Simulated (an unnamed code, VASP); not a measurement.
**Cross-check of MgB2 between VASP and the unnamed code**

Wanted: the spread between two codes on one cell, functional and k mesh. The cell is taken from a series of runs on this material, whose earlier steps may have relaxed, scaled, displaced or heated it; both programs get it as it stands.

Calculated with the unnamed code; plane waves, with VASP 6.6.1 beside it; PBEsol.

### Step 1. The structure

It takes space group P6/mmm (No. 191, hexagonal). The conventional cell has a = 3.082 Å, b = 3.082 Å, c = 3.515 Å, α = 90.00°, β = 90.00°, γ = 120.00°. Mg has 12 B at 2.50 Å nearest. Nearest to B lie 3 B at 1.78 Å and 6 Mg at 2.50 Å. Farther neighbours are not listed.

As a file:

```
Mg B
1.0
     3.08230    0.00000    0.00000
    -1.54115    2.66935    0.00000
     0.00000    0.00000    3.51461
Mg B
1 2
Direct
  0.00000 0.00000 0.00000
  0.33333 0.66667 0.50000
  0.66667 0.33333 0.50000
```

### Step 2. VASP: relaxation of cell and atoms, PBEsol

The relaxed volume is the usual yardstick between codes: in a stiff, nearly cubic crystal its relative difference is about their pressure difference at one cell divided by the bulk modulus.

Lines of VASP's logs that name or quote its potential files are left out.

INCAR reads:

```
ALGO = Normal ; EDIFF = 1E-6
EDIFFG = -0.01 ; ENCUT = 600
GGA = PS ; IBRION = 2
ISIF = 3 ; ISMEAR = -1
LASPH = T ; LCHARG = F
LREAL = F ; LWAVE = F
NELM = 100 ; NSW = 80
PREC = Accurate ; SIGMA = 0.05
```

POSCAR reads:

```
MgB2
1.0
    3.0823000000      0.0000000000      0.0000000000
   -1.5411500000      2.6693501021      0.0000000000
    0.0000000000      0.0000000000      3.5146100000
Mg B
1 2
Direct
    0.0000000000      0.0000000000      0.0000000000
    0.3333333333      0.6666666667      0.5000000000
    0.6666666667      0.3333333333      0.5000000000
```

KPOINTS reads:

```
k-points
0
Gamma
  12 12 9
```

Potentials, in the order of the species: Mg and B (PBE family, release 64).

Run with:

```bash
$ mpirun -np 1 vasp_std > vasp.out
```

Numbers of over 12 decimals in the logs are rounded to 6 here.

Output:

```text
[banner, memory and clock lines left out]
POSCAR found type information on POSCAR MgB
 POSCAR found :  2 types and       3 ions
|                                                                             |
|                                                                             |
|     You enforced a specific xc type in the INCAR file but a different       |
|     [... a line on the potential file left out ...]
|     I HOPE YOU KNOW WHAT YOU ARE DOING!                                     |
|                                                                             |

 LDA part: xc-table for (Slater+PW92), standard interpolation
 POSCAR, INCAR and KPOINTS ok, starting setup
 FFT: planning ... GRIDC
 FFT: planning ... GRID_SOFT
 FFT: planning ... GRID
 WAVECAR not read
 entering main loop
N       E                     dE             d eps       ncg     rms          rms(c)
DAV:   1     0.862084466593E+01    0.86208E+01   -0.42506E+03  1584   0.949E+02
DAV:   2    -0.174995598319E+02   -0.26120E+02   -0.24685E+02  2264   0.119E+02
DAV:   3    -0.178099421760E+02   -0.31038E+00   -0.31009E+00  1864   0.161E+01
DAV:   4    -0.178104897659E+02   -0.54759E-03   -0.54759E-03  2432   0.653E-01
DAV:   5    -0.178104901182E+02   -0.35235E-06   -0.35313E-06  1928   0.103E-02    0.516E+00
DAV:   6    -0.164591687263E+02    0.13513E+01   -0.22710E+00  1712   0.813E+00    0.246E+00
DAV:   7    -0.162348565445E+02    0.22431E+00   -0.11156E+00  1792   0.565E+00    0.731E-01
DAV:   8    -0.162347168397E+02    0.13970E-03   -0.10493E-01  1720   0.211E+00    0.343E-01
DAV:   9    -0.162273553786E+02    0.73615E-02   -0.23918E-02  1736   0.842E-01    0.527E-02
DAV:  10    -0.162273169560E+02    0.38423E-04   -0.13124E-03  2200   0.237E-01    0.250E-02
DAV:  11    -0.162272917134E+02    0.25243E-04   -0.13908E-04  1760   0.729E-02    0.264E-03
DAV:  12    -0.162272915230E+02    0.19037E-06   -0.29667E-06  1792   0.128E-02
   1 F= -.16227292E+02 E0= -.16225181E+02  d E =-.162273E+02
[...]
2 F= -.16230841E+02 E0= -.16228710E+02  d E =-.354955E-02
[...]
3 F= -.16231359E+02 E0= -.16229235E+02  d E =-.406784E-02
[...]
4 F= -.16231566E+02 E0= -.16229507E+02  d E =-.206243E-03
       N       E                     dE             d eps       ncg     rms          rms(c)
DAV:   1    -0.162315919892E+02   -0.26082E-04   -0.55965E-04  2128   0.183E-01    0.147E-02
DAV:   2    -0.162315791411E+02    0.12848E-04   -0.28117E-05  2064   0.337E-02    0.605E-03
DAV:   3    -0.162315768805E+02    0.22607E-05   -0.98281E-06  1872   0.173E-02    0.108E-03
DAV:   4    -0.162315768513E+02    0.29164E-07   -0.25149E-07   928   0.406E-03
   5 F= -.16231577E+02 E0= -.16229539E+02  d E =-.217489E-03
[... lines that VASP prints between these steps are left out, but for these:]
 reached required accuracy - stopping structural energy minimisation
```

OUTCAR, selected parts (step 2):

```text
 ion  position               nearest neighbor table
   1  0.000  0.000  0.000-   2 2.50   3 2.50   2 2.50   3 2.50   3 2.50   3 2.50   2 2.50   2 2.50
                             3 2.50   3 2.50   2 2.50   2 2.50
   2  0.333  0.667  0.500-   3 1.78   3 1.78   3 1.78   1 2.50   1 2.50   1 2.50   1 2.50   1 2.50
                             1 2.50
   3  0.667  0.333  0.500-   2 1.78   2 1.78   2 1.78   1 2.50   1 2.50   1 2.50   1 2.50   1 2.50
                             1 2.50

----------------------------------------------------------------------------------------

  volume of cell :      28.9173

  direct lattice vectors                    reciprocal lattice vectors
     3.082300000  0.000000000  0.000000000     0.324433053  0.187311511  0.000000000
    -1.541150000  2.669350102  0.000000000     0.000000000  0.374623021  0.000000000
     0.000000000  0.000000000  3.514610000     0.000000000  0.000000000  0.284526590

 Following reciprocal coordinates:
            Coordinates               Weight
  0.000000  0.000000  0.000000      1.000000
  0.083333  0.000000  0.000000      6.000000
  0.166667  0.000000  0.000000      6.000000
  0.250000  0.000000  0.000000      6.000000
  0.333333  0.000000  0.000000      6.000000
  0.416667  0.000000  0.000000      6.000000
  0.500000  0.000000  0.000000      3.000000
  0.083333  0.083333  0.000000      6.000000
  0.166667  0.083333  0.000000     12.000000
  0.250000  0.083333  0.000000     12.000000
  0.333333  0.083333  0.000000     12.000000
  0.416667  0.083333  0.000000     12.000000
  0.166667  0.166667  0.000000      6.000000
  0.250000  0.166667  0.000000     12.000000
  0.333333  0.166667  0.000000     12.000000
  0.416667  0.166667  0.000000      6.000000
  0.250000  0.250000  0.000000      6.000000
  0.333333  0.250000  0.000000     12.000000
  0.333333  0.333333  0.000000      2.000000
  0.000000  0.000000  0.111111      2.000000
  0.083333  0.000000  0.111111     12.000000
[...]
5       7.5452      0.00000
      6      11.2410      0.00000
      7      13.5857      0.00000
      8      13.8634      0.00000

 k-point     4 :       0.2500    0.0000    0.0000
  band No.  band energies     occupation
      1      -6.0914      2.00000
      2       1.9364      2.00000
      3       3.4709      2.00000
      4       4.1269      2.00000
      5       8.0601      0.00000
      6      10.7767      0.00000
      7      12.2945      0.00000
      8      14.7569      0.00000

 k-point     5 :       0.3333    0.0000    0.0000
  band No.  band energies     occupation
      1      -5.2595      2.00000
      2       0.2087      2.00000
      3       3.5935      2.00000
      4       4.2422      2.00000
      5       8.6650      0.00000
      6      10.4710      0.00000
      7      10.6438      0.00000
      8      14.1731      0.00000

 k-point     6 :       0.4167    0.0000    0.0000
  band No.  band energies     occupation
      1      -4.2161      2.00000
      2      -1.4001      2.00000
      3       3.2565      2.00000
      4       5.1004      1.97622
      5       9.1022      0.00000
      6       9.2010      0.00000
      7      10.5592      0.00000
      8      13.2360      0.00000

 [... further k-points ...]

------------------------ aborting loop because EDIFF is reached ----------------------------------------

  FORCE on cell =-STRESS in cart. coord.  units (eV):
  Direction    XX          YY          ZZ          XY          YZ          ZX
  --------------------------------------------------------------------------------------
  augment     0.31741     0.31741     0.34757    -0.00000     0.00000     0.00000
  -------------------------------------------------------------------------------------
  Total       -0.0006326     -0.0006326      0.0029243      0.0000000     -0.0000000     -0.0000000
  in kB       -0.0356932     -0.0356932      0.1649888      0.0000000     -0.0000000     -0.0000000
  external PRESSURE =       0.0312008 kB  Pullay stress =       0.0000000 kB

 VOLUME and BASIS-vectors are now :
 -----------------------------------------------------------------------------
  energy-cutoff  :      600.00
  volume of cell :       28.40
      direct lattice vectors                 reciprocal lattice vectors
     3.066926573 -0.000000000  0.000000000     0.326059322  0.188250437 -0.000000000
    -1.533463287  2.656036324 -0.000000000     0.000000000  0.376500875 -0.000000000
     0.000000000  0.000000000  3.486071692    -0.000000000 -0.000000000  0.286855833

 POSITION                                       TOTAL-FORCE (eV/Angst)
 -----------------------------------------------------------------------------------
     -1.53346      2.65604     -0.00000         0.000000      0.000000     -0.000000
     -0.00000      1.77069      1.74304         0.000000      0.000000      0.000000
      1.53346      0.88535      1.74304        -0.000000     -0.000000     -0.000000
 -----------------------------------------------------------------------------------
    total drift:                                0.000000      0.000000     -0.000000

  FREE ENERGIE OF THE ION-ELECTRON SYSTEM (eV)
  ---------------------------------------------------
  free  energy   TOTEN  =       -16.2315768513 eV

  energy  without entropy=      -16.2275011191  energy(sigma->0) =      -16.22953899

 reached required accuracy - stopping structural energy minimisation

[... 18 further parts left out ...]
```

CONTCAR:

```
MgB2
   1.00000000000000
     3.0669265732312669   -0.0000000000000000    0.0000000000000000
    -1.5334632866156335    2.6560363239748290   -0.0000000000000000
     0.0000000000000000    0.0000000000000000    3.4860716922566342
  Mg              B
     1     2
Direct
     0.0000000000000000    1.0000000000000000    0.0000000000000000
     0.3333333332999970    0.6666666667000030    0.5000000000000000
     0.6666666667000030    0.3333333332999970    0.5000000000000000
```

### Step 3. The unnamed code: relaxation of cell and atoms, PBEsol

The unnamed code runs on its default PAW (the set named soft_2) files.

The same cell, functional, mesh and smearing now go to the unnamed code, which takes its cutoff from its data sets.

input.yaml reads:

```yaml
crystal:
  lattice:
    - [3.0823, 0.0, 0.0]
    - [-1.54115, 2.6693501021, 0.0]
    - [0.0, 0.0, 3.51461]
  atoms:
    - { symbol: Mg, position: [0.0, 0.0, 0.0] }
    - { symbol: B, position: [0.3333333333, 0.6666666667, 0.5] }
    - { symbol: B, position: [0.6666666667, 0.3333333333, 0.5] }
kpoints:
  mp_grid: { grid: [12, 12, 9] }
scf:
  occupations: { method: fermi_dirac, width: 0.05 }
hamiltonian:
  xc: pbesol
  pseudopotentials: { kind: paw }
relax:
  f_tol: 0.01
  max_steps: 60
  cell: { stress_tol: 0.02 }
output:
  forces: true
  stress: true
```

Run with:

```bash
$ dft run input.yaml --threads 4 --pin off --max-ram 8192MiB --backend cpu --events-out ev --progress --plain --runs-dir out
```

Output:

```text
Engine: dft, x86_64-unknown-linux-gnu
Pseudopotentials: kind: paw
Pseudopotential: Mg, paw, valence charge 10, recommended cutoff 420 eV (normal), Mg.paw
Pseudopotential: B, paw, valence charge 3, recommended cutoff 420 eV (normal), B.paw
Functional definition: PBEsol
  exchange = pbesol_x
  correlation = pbesol_c
Crystal: 3 atoms, lattice volume = 28.917 Å³
Basis set: ecut = 420 eV, 563 PW (Γ), exchange–correlation on 48×48×48 points (8 copies of the dense FFT grid, shifted against one another)
Bands: 12, of which v1, the nominal top of the filled ones, is band 8 counted from 1 (7 counted from 0)
Symmetry: 24 space group operations
Space group: P6/mmm (ITA 191), of the structure as read, at distance tolerance 3.1e-5 Å
k-points: 95 of 1296
Non-local potential: Mg, projectors of the file, l = 0: 3, l = 1: 2, l = 2: 1
Non-local potential: B, projectors of the file, l = 0: 2, l = 1: 2, l = 2: 1
PAW form: soft (Blöchl's): semilocal exchange-correlation on the pseudo side does not see the compensation charge
PAW frozen core: Mg, regenerated for the run's functional, and the local potential with it (the file was generated under x = pbe(κ = 0.804, μ = 0.219515), c = pbe(β = 0.066725))
PAW frozen core: B, regenerated for the run's functional, and the local potential with it (the file was generated under x = pbe(κ = 0.804, μ = 0.219515), c = pbe(β = 0.066725))
PAW one-centre angular grid: Mg, 110 points (default); XC on 64 Gauss nodes
PAW one-centre angular grid: B, 110 points (default); XC on 64 Gauss nodes
Initial density: superposition of atomic densities (neutral atoms: chi_scale 0, normalization atom), corrected by the library's trained network
Initial wavefunctions: pseudopotential atomic-orbital guess
Functional: x = pbesol(κ = 0.804, μ = 0.123457), c = pbesol(β = 0.046)
SCF iter   1: F=—  HF=-2217.793408 eV  |F-HF|=—  |Δ(HF+E_count)|=         —  Δρ=4.07e-3  dr2=6.60e-3  ethr=1.77e-3  ⟨swp⟩=5.3  Hψ=6113  notcnv=0
preconditioner: auto → none  [metal: Δε(μ)=0.082 eV  Ē_g=11.141 eV  σ=0.050 eV  W_gap=0.36  n_scr=8 (ndim 8)  ℏωp=19.5 eV  f_vac=0.000  D(μ)=0.50/eV (n_scr^D=0)  sad-step TF]
SCF iter   2: F=—  HF=-2217.792366 eV  |F-HF|=—  |Δ(HF+E_count)|=   1.04e-3  Δρ=2.41e-3  dr2=2.56e-3  ethr=4.13e-5  ⟨swp⟩=1.7  Hψ=2047  notcnv=0
SCF iter   3: F=—  HF=-2217.791543 eV  |F-HF|=—  |Δ(HF+E_count)|=   8.23e-4  Δρ=3.70e-4  dr2=4.00e-5  ethr=1.60e-5  ⟨swp⟩=2.2  Hψ=1594  notcnv=0
SCF iter   4: F=—  HF=-2217.791543 eV  |F-HF|=—  |Δ(HF+E_count)|=   1.84e-7  Δρ=8.47e-5  dr2=2.08e-6  ethr=2.50e-7  ⟨swp⟩=2.0  Hψ=1795  notcnv=0
iter 5 did not close the SCF: its close was put off for the readings that it lacked (scf_convergence_deferred on its scf_iter line)
SCF iter   5: F=-2217.791542 eV  HF=-2217.791542 eV  |F-HF|=5.32e-8  |Δ(HF+E_count)|=   9.02e-7  Δρ=1.27e-5  dr2=8.56e-8  ethr=1.30e-8  ⟨swp⟩=2.3  Hψ=1850  notcnv=0
SCF iter   6: F=-2217.791542 eV  HF=-2217.791542 eV  |F-HF|=1.17e-9  |Δ(HF+E_count)|=   2.13e-8  Δρ=2.57e-6  dr2=1.29e-9  ethr=5.35e-10  ⟨swp⟩=2.7  Hψ=3787  notcnv=0
SCF 1 converged in 6 iterations: F = -2217.791542 eV  dr2 = 1.29e-9
  greatest PAW one-centre occupation: 1.000 electrons in one spin orbital (limit 2), on the Mg atom at site 0 (counted from 0), in its partial waves of l = 0
relax step   1: F+E_penalty+E_count = -2217.79154162 eV  Δ(F+E_penalty+E_count) = +0.000e0 eV  max|allowed force component| = 9.252e-17 eV/Å  Δτ_max = 0.0000 Å  P = -2.604 GPa  Ω = 28.917 Å³  (6 SCF iters, dr2 threshold 1.00e-7 eV, accepted)
[...]
relax step   2: F+E_penalty+E_count = -2217.79557122 eV  Δ(F+E_penalty+E_count) = -4.030e-3 eV  max|allowed force component| = 1.758e-16 eV/Å  Δτ_max = 0.0000 Å  P = -0.883 GPa  Ω = 28.569 Å³  energy of the carried Pulay correction = +3.558e-4 eV  (4 SCF iters, dr2 threshold 3.00e-7 eV, accepted)
[...]
relax step   3: F+E_penalty+E_count = -2217.79618751 eV  Δ(F+E_penalty+E_count) = -6.163e-4 eV  max|allowed force component| = 1.820e-16 eV/Å  Δτ_max = 0.0000 Å  P = +0.046 GPa  Ω = 28.406 Å³  energy of the carried Pulay correction = +5.313e-4 eV  (4 SCF iters, dr2 threshold 3.00e-7 eV, accepted)
[...]
relax step   4: F+E_penalty+E_count = -2217.79619051 eV  Δ(F+E_penalty+E_count) = -2.993e-6 eV  max|allowed force component| = 1.850e-16 eV/Å  Δτ_max = 0.0000 Å  P = +0.005 GPa  Ω = 28.407 Å³  energy of the carried Pulay correction = +5.272e-4 eV  (2 SCF iters, dr2 threshold 3.14e-8 eV, accepted)
[...]
relax step   5: F+E_penalty+E_count = -2217.79618936 eV  Δ(F+E_penalty+E_count) = +1.149e-6 eV  max|allowed force component| = 1.449e-16 eV/Å  Δτ_max = 0.0000 Å  P = +0.000 GPa  Ω = 28.409 Å³  energy of the carried Pulay correction = +5.255e-4 eV  (2 SCF iters, dr2 threshold 3.94e-9 eV, accepted)
[...]
relax step   6: F+E_penalty+E_count = -2217.79570447 eV  Δ(F+E_penalty+E_count) = +4.849e-4 eV  max|allowed force component| = 1.449e-16 eV/Å  Δτ_max = 0.0000 Å  P = -0.019 GPa  Ω = 28.409 Å³  stress off target by 1.88e-2 GPa  SCF on the basis re-selected at this cell (its energy is not comparable with the rows above)  (4 SCF iters)
basis re-selected at this cell: Δ(F+E_penalty+E_count) = +4.849e-4 eV, ΔP = -0.019 GPa vs the last step (what re-selecting the basis moved, of the pressure what is left beyond the Pulay correction that the steps carried, after the strain that the cell walked since its last selection, with what the two solves' SCF thresholds leave and, on support functions, any second-order correction that the steps lacked; it is no m [...]
SCF converged after 4 iterations
Free energy (F): -2217.795704 eV
Harris-Foulkes:  -2217.795704 eV  (|F-HF|=4.55e-13)
Internal energy: -2217.791600 eV  (E = F + TS)
E sigma→0 (E₀):  -2217.793652 eV
Entropy (-TS):   -0.004104 eV (-1.368 meV/atom)
Fermi energy:    9.370992 eV
--- Per-component energies (eV) ---
  E_band       = -288.406451
  E_kinetic    = 174.504848
  E_local      = -1511.325105  (includes V_loc(G=0)·N_el)
  E_nonlocal   = 118.779422
  E_hartree    = 537.697984
  E_xc         = -93.889787
  E_vxc        = -115.064081  (∫ρ·V_xc dr)
  E_paw        = -431.416531  (= ΣΔE_a)
  E_vpaw       = -30.697508  (= ΣTr[D̂ρ^β])
  E_aug_tail   = -0.000011  (compensation charges beyond the density's cutoff)
  E_ewald      = -1012.230704
  E_core_change = 0.088284  (= ΣΔE_core)
  E_smearing   = -0.004104  (= −TS)
  E_closure    = 0.000000  (closes the sum)
  Σ components = -2217.795704   (vs F -2217.795704, Δ=0.00e0)
--- Forces (eV/Å), atoms counted from 1 ---
  atom   1  Mg     0.00000000     0.00000000     0.00000000
  atom   2  B     -0.00000000     0.00000000     0.00000000
  atom   3  B      0.00000000    -0.00000000     0.00000000
  max |Σ_I F_I| component: 9.25e-18 eV/Å
--- Stress (GPa, compression-positive) ---
       -0.018624       0.000000       0.000000
        0.000000      -0.018624       0.000000
        0.000000       0.000000      -0.018766
  P = ⅓ Tr σ = -0.0187 GPa (-0.187 kbar)
--- Relaxed structure (5 steps of the walk, 5 accepted, 1 SCFs on fresh bases) ---
  F+E_penalty+E_count = -2217.79570447 eV   max|allowed force component| = 1.449e-16 eV/Å   (the final SCF, on the basis selected at the relaxed cell)
  cell:  # Å, volume = 28.4092 Å³
    - [3.066433, 0, 0.0]
    - [-1.533216, 2.655608, 0.0]
    - [0.0, 0.0, 3.488682]
  atoms:
    - { symbol: Mg, position: [0, 0, 0.0] }
    - { symbol: B, position: [0.333333, 0.666667, 0.500000] }
    - { symbol: B, position: [0.666667, 0.333333, 0.500000] }
```

Run time: 1.8 s. Hardware: 4 threads of Intel Xeon Platinum 8559C (Emerald Rapids), shared host; peak memory 0.4 GiB.

### Step 4. Comparison

Known differences besides the potentials themselves: the data sets hold 16 valence electrons in the unnamed code (on its default PAW (the set named soft_2) files) and 8 in VASP; the cutoff is 420 eV in the unnamed code and 600 eV in VASP; the unnamed code makes its cores anew for this functional, VASP keeps those of its PBE data sets; the unnamed code adds a Pulay correction to the stress that steers its cell, VASP none. Total energies have different zeros and are not compared.

Compared:

| quantity | unnamed code | VASP | difference |
| --- | --- | --- | --- |
| volume (Å³) | 28.41 | 28.40 | +0.04 % |
| edge a after relaxation, in the typed setting (Å) | 3.066 | 3.067 | -0.02 % |
| edge c after relaxation, in the typed setting (Å) | 3.489 | 3.486 | +0.07 % |

### Step 5. What came out

| Quantity | Value |
| --- | --- |
| difference in edge c after relaxation, in the typed setting (relaxation of cell and atoms, PBEsol) | 0.075 % |

The difference in edge c after relaxation, in the typed setting is 0.075 % (relaxation of cell and atoms, PBEsol), within the 1.2 % picked in this series as the mark of a large difference, as far as the stopping tolerances let one tell. The data sets hold unlike numbers of valence electrons (16 in the unnamed code and 8 in VASP), so part of the differences may come from the potentials. How closely two codes agree says nothing of how well the functional describes the real material.

[Lines on the potential files, build, host, timing and source positions are cut from VASP's logs without a mark.]

[Logs are printed without paths, hosts, clocks, repeated set-up lines and the standing remarks that a program may print on its own settings, such as how far it seeks lower states.]

[Hosts, paths, dates, database ids (printed as entryN), source tags and the programs' standing remarks are cut or masked in the printed files.]

[VASP runs that did not converge can be left out without a line of their own.]
